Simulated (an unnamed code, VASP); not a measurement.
# GaN (P6_3mc) in two plane-wave programs, part 2 of 2

Aim: how closely do two programs agree when they are given the same cell, functional and k mesh? Of the first pair: The structure shown is the start of the unnamed-code relaxation below; VASP solves that cell, so the two are compared at the walk's first step.

VASP 6.6.1 and the unnamed code.

So far: Starting point; the unnamed code: relaxation, r2SCAN.

## Step 3: VASP: single point, r2SCAN, start cell, pair 1

Level of this step: r2SCAN; plane waves and PAW (Ga_d, N) (VASP).

The same cell, functional, mesh and smearing now go to VASP, with its own data sets.

Lines of VASP's logs that name or quote its potential files are left out.

File INCAR:

```
SYSTEM = GaN
PREC = Accurate
ENCUT = 580
EDIFF = 1E-06
NELM = 120
ISMEAR = -1
SIGMA = 0.01
LREAL = Auto
ALGO = Normal
METAGGA = R2SCAN
LASPH = .TRUE.
NBANDS = 376
LORBIT = 11
LWAVE = .FALSE.
LCHARG = .FALSE.
ISIF = 2
GGA_COMPAT = .FALSE.
EFERMI = MIDGAP
LMIXTAU = .TRUE.
NCORE = 2
```

File POSCAR:

```
GaN
1.0
    9.5492592266      0.0000000000      0.0000000000
   -4.7746296133      8.2699010776      0.0000000000
    0.0000000000      0.0000000000     10.3671611136
Ga N
36 36
Direct
    0.2222774403      0.1111258758      0.2495379373
    0.1111258758      0.2222517516      0.4995581667
    0.2222774403      0.1111258758      0.7495783961
    0.1111258758      0.2222517516      0.9995986256
    0.2222517516      0.4445035032      0.2495379373
    0.1110397269      0.5555084586      0.4995581667
    0.2222517516      0.4445035032      0.7495783961
    0.1110397269      0.5555084586      0.9995986256
    0.2221656027      0.7777602101      0.2495379373
    0.1111187584      0.8888860859      0.4995581667
    0.2221656027      0.7777602101      0.7495783961
    0.1111187584      0.8888860859      0.9995986256
    0.5556017249      0.1111258758      0.2495379373
    0.4444501604      0.2222517516      0.4995581667
    0.5556017249      0.1111258758      0.7495783961
    0.4444501604      0.2222517516      0.9995986256
    0.5555760362      0.4445035032      0.2495379373
    0.4444687316      0.5555084586      0.4995581667
    0.5555760362      0.4445035032      0.7495783961
    0.4444687316      0.5555084586      0.9995986256
    0.5555946074      0.7777602101      0.2495379373
    0.4444430430      0.8888860859      0.4995581667
    0.5555946074      0.7777602101      0.7495783961
    0.4444430430      0.8888860859      0.9995986256
    0.8889260094      0.1111258758      0.2495379373
    0.7777744450      0.2222517516      0.4995581667
    0.8889260094      0.1111258758      0.7495783961
    0.7777744450      0.2222517516      0.9995986256
    0.8889003208      0.4445035032      0.2495379373
    0.7777930162      0.5555084586      0.4995581667
    0.8889003208      0.4445035032      0.7495783961
    0.7777930162      0.5555084586      0.9995986256
    0.8889188920      0.7777602101      0.2495379373
    0.7777673276      0.8888860859      0.4995581667
    0.8889188920      0.7777602101      0.7495783961
    0.7777673276      0.8888860859      0.9995986256
    0.2222774403      0.1111258758      0.4379212352
    0.1111258758      0.2222517516      0.1879010057
    0.2222774403      0.1111258758      0.9379616940
    0.1111258758      0.2222517516      0.6879414646
    0.2222517516      0.4445035032      0.4379212352
    0.1110397269      0.5555084586      0.1879010057
    0.2222517516      0.4445035032      0.9379616940
    0.1110397269      0.5555084586      0.6879414646
    0.2221656027      0.7777602101      0.4379212352
    0.1111187584      0.8888860859      0.1879010057
    0.2221656027      0.7777602101      0.9379616940
    0.1111187584      0.8888860859      0.6879414646
    0.5556017249      0.1111258758      0.4379212352
    0.4444501604      0.2222517516      0.1879010057
    0.5556017249      0.1111258758      0.9379616940
    0.4444501604      0.2222517516      0.6879414646
    0.5555760362      0.4445035032      0.4379212352
    0.4444687316      0.5555084586      0.1879010057
    0.5555760362      0.4445035032      0.9379616940
    0.4444687316      0.5555084586      0.6879414646
    0.5555946074      0.7777602101      0.4379212352
    0.4444430430      0.8888860859      0.1879010057
    0.5555946074      0.7777602101      0.9379616940
    0.4444430430      0.8888860859      0.6879414646
    0.8889260094      0.1111258758      0.4379212352
    0.7777744450      0.2222517516      0.1879010057
    0.8889260094      0.1111258758      0.9379616940
    0.7777744450      0.2222517516      0.6879414646
    0.8889003208      0.4445035032      0.4379212352
    0.7777930162      0.5555084586      0.1879010057
    0.8889003208      0.4445035032      0.9379616940
    0.7777930162      0.5555084586      0.6879414646
    0.8889188920      0.7777602101      0.4379212352
    0.7777673276      0.8888860859      0.1879010057
    0.8889188920      0.7777602101      0.9379616940
    0.7777673276      0.8888860859      0.6879414646
```

File KPOINTS:

```
Automatic mesh
0
Gamma
1 1 1
0 0 0
```

The projector-augmented-wave data sets are Ga_d and N (PBE family, release 64).

The run is started by

```
mpirun -np 8 vasp_gam
```

Numbers of over 12 decimals in the logs are rounded to 6 here.

The program printed:

```text
[banner, memory and clock lines left out]
running    8 mpi-ranks, on    1 nodes
[...]
|                                                                             |
|               ----> ADVICE to this user running VASP <----                  |
|                                                                             |
|     You enforced a specific xc type in the INCAR file but a different       |
|     [... a line on the potential file left out ...]
|     I HOPE YOU KNOW WHAT YOU ARE DOING!                                     |
|                                                                             |

 LDA part: xc-table for (None), standard interpolation
 POSCAR, INCAR and KPOINTS ok, starting setup
[...]
entering main loop
       N       E                     dE             d eps       ncg     rms          rms(c)
DAV:   1     0.168793883250E+05    0.16879E+05   -0.25851E+05   752   0.410E+03
DAV:   2     0.377083658779E+04   -0.13109E+05   -0.12542E+05   752   0.115E+03
DAV:   3    -0.178145499532E+03   -0.39490E+04   -0.37616E+04   872   0.394E+02
DAV:   4    -0.876508022626E+03   -0.69836E+03   -0.66881E+03   872   0.159E+02
[...]
DAV:  30    -0.783653957014E+03    0.16635E-05   -0.15005E-06   536   0.567E-03    0.227E-03
DAV:  31    -0.783653959858E+03   -0.28436E-05   -0.98176E-07   424   0.320E-03    0.312E-03
DAV:  32    -0.783653959039E+03    0.81903E-06   -0.31551E-07   424   0.342E-03
   1 F= -.78365396E+03 E0= -.78365396E+03  d E =0.000000E+00
```

From OUTCAR (step 3):

```text
 POSITION                                       TOTAL-FORCE (eV/Angst)
 -----------------------------------------------------------------------------------
      1.59200      0.91900      2.58700        -0.003953      0.002361      0.020482
      0.00000      1.83800      5.17900         0.003997      0.002164      0.018496
      1.59200      0.91900      7.77100        -0.004041      0.002369      0.019039
      0.00000      1.83800     10.36300         0.004005      0.002062      0.007097
      0.00000      3.67600      2.58700        -0.000364     -0.005116      0.021133
     -1.59200      4.59400      5.17900         0.011664      0.011247      0.017785
      0.00000      3.67600      7.77100        -0.000363     -0.005141      0.019160
     -1.59200      4.59400     10.36300         0.011653      0.011262      0.006474
     -1.59200      6.43200      2.58700         0.010351     -0.000065      0.020874
     -3.18300      7.35100      5.17900         0.000896      0.001237      0.019547
     -1.59200      6.43200      7.77100         0.010328      0.000062      0.018966
     -3.18300      7.35100     10.36300         0.000806      0.001228      0.008172
      4.77500      0.91900      2.58700        -0.006690      0.003496      0.016942
      3.18300      1.83800      5.17900         0.006975     -0.000241      0.019282
[...]
-----------------------------------------------------------------------------------
    total drift:                                0.000861     -0.000665     -0.273791

  FREE ENERGIE OF THE ION-ELECTRON SYSTEM (eV)
  ---------------------------------------------------
  free  energy   TOTEN  =      -783.6539590385 eV

  energy  without entropy=     -783.6539590385  energy(sigma->0) =     -783.65395904
```

The run ends at a pressure of 1.29 GPa, with forces up to 0.026 eV/Å.

## Step 4: Side by side

Known differences besides the potentials themselves: VASP keeps PBE cores, the unnamed code makes them for the functional; the cutoff is 500 eV in the unnamed code and 580 eV in VASP (PREC = Accurate, projectors in real space). Total energies have different zeros and are not compared.

The largest component of a force difference here is 15 meV/Å.

## Step 5: unnamed code: relaxation, r2SCAN

This run makes the geometry at which the two programs are then compared.

The structure compared here is the end of the unnamed-code relaxation.

This is the run of step 2 again, met here at its other cell.

## Step 6: VASP: single point, r2SCAN, relaxed atoms in a fixed cell, pair 2

The same cell, functional, mesh and smearing now go to VASP, with its own data sets.

INCAR is that of step 3.

File POSCAR:

```
GaN
1.0
    9.5492592266      0.0000000000      0.0000000000
   -4.7746296133      8.2699010776      0.0000000000
    0.0000000000      0.0000000000     10.3671611136
Ga N
36 36
Direct
    0.2222255556      0.1111144444      0.2495700000
    0.1111144444      0.2222255556      0.4995700000
    0.2222255556      0.1111144444      0.7495700000
    0.1111144444      0.2222255556      0.9995700000
    0.2222255556      0.4444477778      0.2495700000
    0.1111144444      0.5555588889      0.4995700000
    0.2222255556      0.4444477778      0.7495700000
    0.1111144444      0.5555588889      0.9995700000
    0.2222255556      0.7777811111      0.2495700000
    0.1111144444      0.8888922222      0.4995700000
    0.2222255556      0.7777811111      0.7495700000
    0.1111144444      0.8888922222      0.9995700000
    0.5555588889      0.1111144444      0.2495700000
    0.4444477778      0.2222255556      0.4995700000
    0.5555588889      0.1111144444      0.7495700000
    0.4444477778      0.2222255556      0.9995700000
    0.5555588889      0.4444477778      0.2495700000
    0.4444477778      0.5555588889      0.4995700000
    0.5555588889      0.4444477778      0.7495700000
    0.4444477778      0.5555588889      0.9995700000
    0.5555588889      0.7777811111      0.2495700000
    0.4444477778      0.8888922222      0.4995700000
    0.5555588889      0.7777811111      0.7495700000
    0.4444477778      0.8888922222      0.9995700000
    0.8888922222      0.1111144444      0.2495700000
    0.7777811111      0.2222255556      0.4995700000
    0.8888922222      0.1111144444      0.7495700000
    0.7777811111      0.2222255556      0.9995700000
    0.8888922222      0.4444477778      0.2495700000
    0.7777811111      0.5555588889      0.4995700000
    0.8888922222      0.4444477778      0.7495700000
    0.7777811111      0.5555588889      0.9995700000
    0.8888922222      0.7777811111      0.2495700000
    0.7777811111      0.8888922222      0.4995700000
    0.8888922222      0.7777811111      0.7495700000
    0.7777811111      0.8888922222      0.9995700000
    0.2222255556      0.1111144444      0.4379300000
    0.1111144444      0.2222255556      0.1879300000
    0.2222255556      0.1111144444      0.9379300000
    0.1111144444      0.2222255556      0.6879300000
    0.2222255556      0.4444477778      0.4379300000
    0.1111144444      0.5555588889      0.1879300000
    0.2222255556      0.4444477778      0.9379300000
    0.1111144444      0.5555588889      0.6879300000
    0.2222255556      0.7777811111      0.4379300000
    0.1111144444      0.8888922222      0.1879300000
    0.2222255556      0.7777811111      0.9379300000
    0.1111144444      0.8888922222      0.6879300000
    0.5555588889      0.1111144444      0.4379300000
    0.4444477778      0.2222255556      0.1879300000
    0.5555588889      0.1111144444      0.9379300000
    0.4444477778      0.2222255556      0.6879300000
    0.5555588889      0.4444477778      0.4379300000
    0.4444477778      0.5555588889      0.1879300000
    0.5555588889      0.4444477778      0.9379300000
    0.4444477778      0.5555588889      0.6879300000
    0.5555588889      0.7777811111      0.4379300000
    0.4444477778      0.8888922222      0.1879300000
    0.5555588889      0.7777811111      0.9379300000
    0.4444477778      0.8888922222      0.6879300000
    0.8888922222      0.1111144444      0.4379300000
    0.7777811111      0.2222255556      0.1879300000
    0.8888922222      0.1111144444      0.9379300000
    0.7777811111      0.2222255556      0.6879300000
    0.8888922222      0.4444477778      0.4379300000
    0.7777811111      0.5555588889      0.1879300000
    0.8888922222      0.4444477778      0.9379300000
    0.7777811111      0.5555588889      0.6879300000
    0.8888922222      0.7777811111      0.4379300000
    0.7777811111      0.8888922222      0.1879300000
    0.8888922222      0.7777811111      0.9379300000
    0.7777811111      0.8888922222      0.6879300000
```

KPOINTS is that of step 3.

The run is started by

```
mpirun -np 8 vasp_gam
```

The program printed:

```text
[banner, memory and clock lines left out]
running    8 mpi-ranks, on    1 nodes
[...]
[... a notice as in an earlier step ...]

 LDA part: xc-table for (None), standard interpolation
 POSCAR, INCAR and KPOINTS ok, starting setup
[...]
entering main loop
       N       E                     dE             d eps       ncg     rms          rms(c)
DAV:   1     0.168812062779E+05    0.16881E+05   -0.25849E+05   752   0.410E+03
DAV:   2     0.378588905821E+04   -0.13095E+05   -0.12528E+05   752   0.116E+03
DAV:   3    -0.183667552486E+03   -0.39696E+04   -0.37686E+04   880   0.395E+02
DAV:   4    -0.862254989427E+03   -0.67859E+03   -0.65110E+03   800   0.159E+02
[...]
DAV:  30    -0.783654076047E+03   -0.77252E-05   -0.33925E-07   472   0.371E-03    0.659E-03
DAV:  31    -0.783654111739E+03   -0.35691E-04   -0.89856E-06   640   0.866E-03    0.352E-03
DAV:  32    -0.783654111648E+03    0.91124E-07   -0.26032E-06   560   0.481E-03
   1 F= -.78365411E+03 E0= -.78365411E+03  d E =0.000000E+00
```

Hardware: 8 MPI ranks of Intel Xeon Platinum 8488C (Sapphire Rapids), shared host.

Parts of OUTCAR (step 6):

```text
 POSITION                                       TOTAL-FORCE (eV/Angst)
 -----------------------------------------------------------------------------------
      1.59156      0.91891      2.58733        -0.000000      0.000000      0.015646
      0.00002      1.83778      5.17912         0.000000     -0.000000      0.015646
      1.59156      0.91891      7.77091        -0.000000      0.000000      0.015646
      0.00002      1.83778     10.36270         0.000000     -0.000000      0.015646
      0.00002      3.67554      2.58733        -0.000000      0.000000      0.015646
     -1.59153      4.59442      5.17912        -0.000000     -0.000000      0.015646
      0.00002      3.67554      7.77091         0.000000      0.000000      0.015646
     -1.59153      4.59442     10.36270         0.000000     -0.000000      0.015646
     -1.59153      6.43217      2.58733        -0.000000      0.000000      0.015646
     -3.18307      7.35105      5.17912         0.000000     -0.000000      0.015646
     -1.59153      6.43217      7.77091         0.000000      0.000000      0.015646
     -3.18307      7.35105     10.36270         0.000000     -0.000000      0.015646
      4.77465      0.91891      2.58733         0.000000     -0.000000      0.015646
      3.18310      1.83778      5.17912         0.000000     -0.000000      0.015646
[...]
-----------------------------------------------------------------------------------
    total drift:                               -0.228260     -0.395340     -0.274022

  FREE ENERGIE OF THE ION-ELECTRON SYSTEM (eV)
  ---------------------------------------------------
  free  energy   TOTEN  =      -783.6541116475 eV

  energy  without entropy=     -783.6541116475  energy(sigma->0) =     -783.65411165
```

The run ends at a pressure of 1.29 GPa, with forces up to 0.016 eV/Å.

## Step 7: Side by side

Both answers:

```tsv
quantity	unnamed code	VASP	difference
gap on the k mesh (eV)	2.320	2.313	+0.007
```

A gap on the mesh is an upper bound, since the band edges may lie between its points.

## Step 8: Summary of results

```
r.m.s. force difference (single point, r2SCAN, start cell, pair 1)                            : 6.0 meV/Å
difference in gap on the k mesh (single point, r2SCAN, relaxed atoms in a fixed cell, pair 2) : 0.0069 eV
```

In words: The r.m.s. force difference is 6.0 meV/Å (single point, r2SCAN, start cell, pair 1), within the 12 meV/Å picked in this series as the mark of a large difference. How closely two codes agree says nothing of how well the functional describes the real material.

[Lines on the potential files, build, host, timing and source positions are cut from VASP's logs without a mark.]

[Logs are printed without paths, hosts, clocks, repeated set-up lines and the standing remarks that a program may print on its own settings, such as how far it seeks lower states.]

[Hosts, paths, dates, database ids (printed as entryN), source tags and the programs' standing remarks are cut or masked in the printed files.]

[VASP runs that did not converge can be left out without a line of their own.]
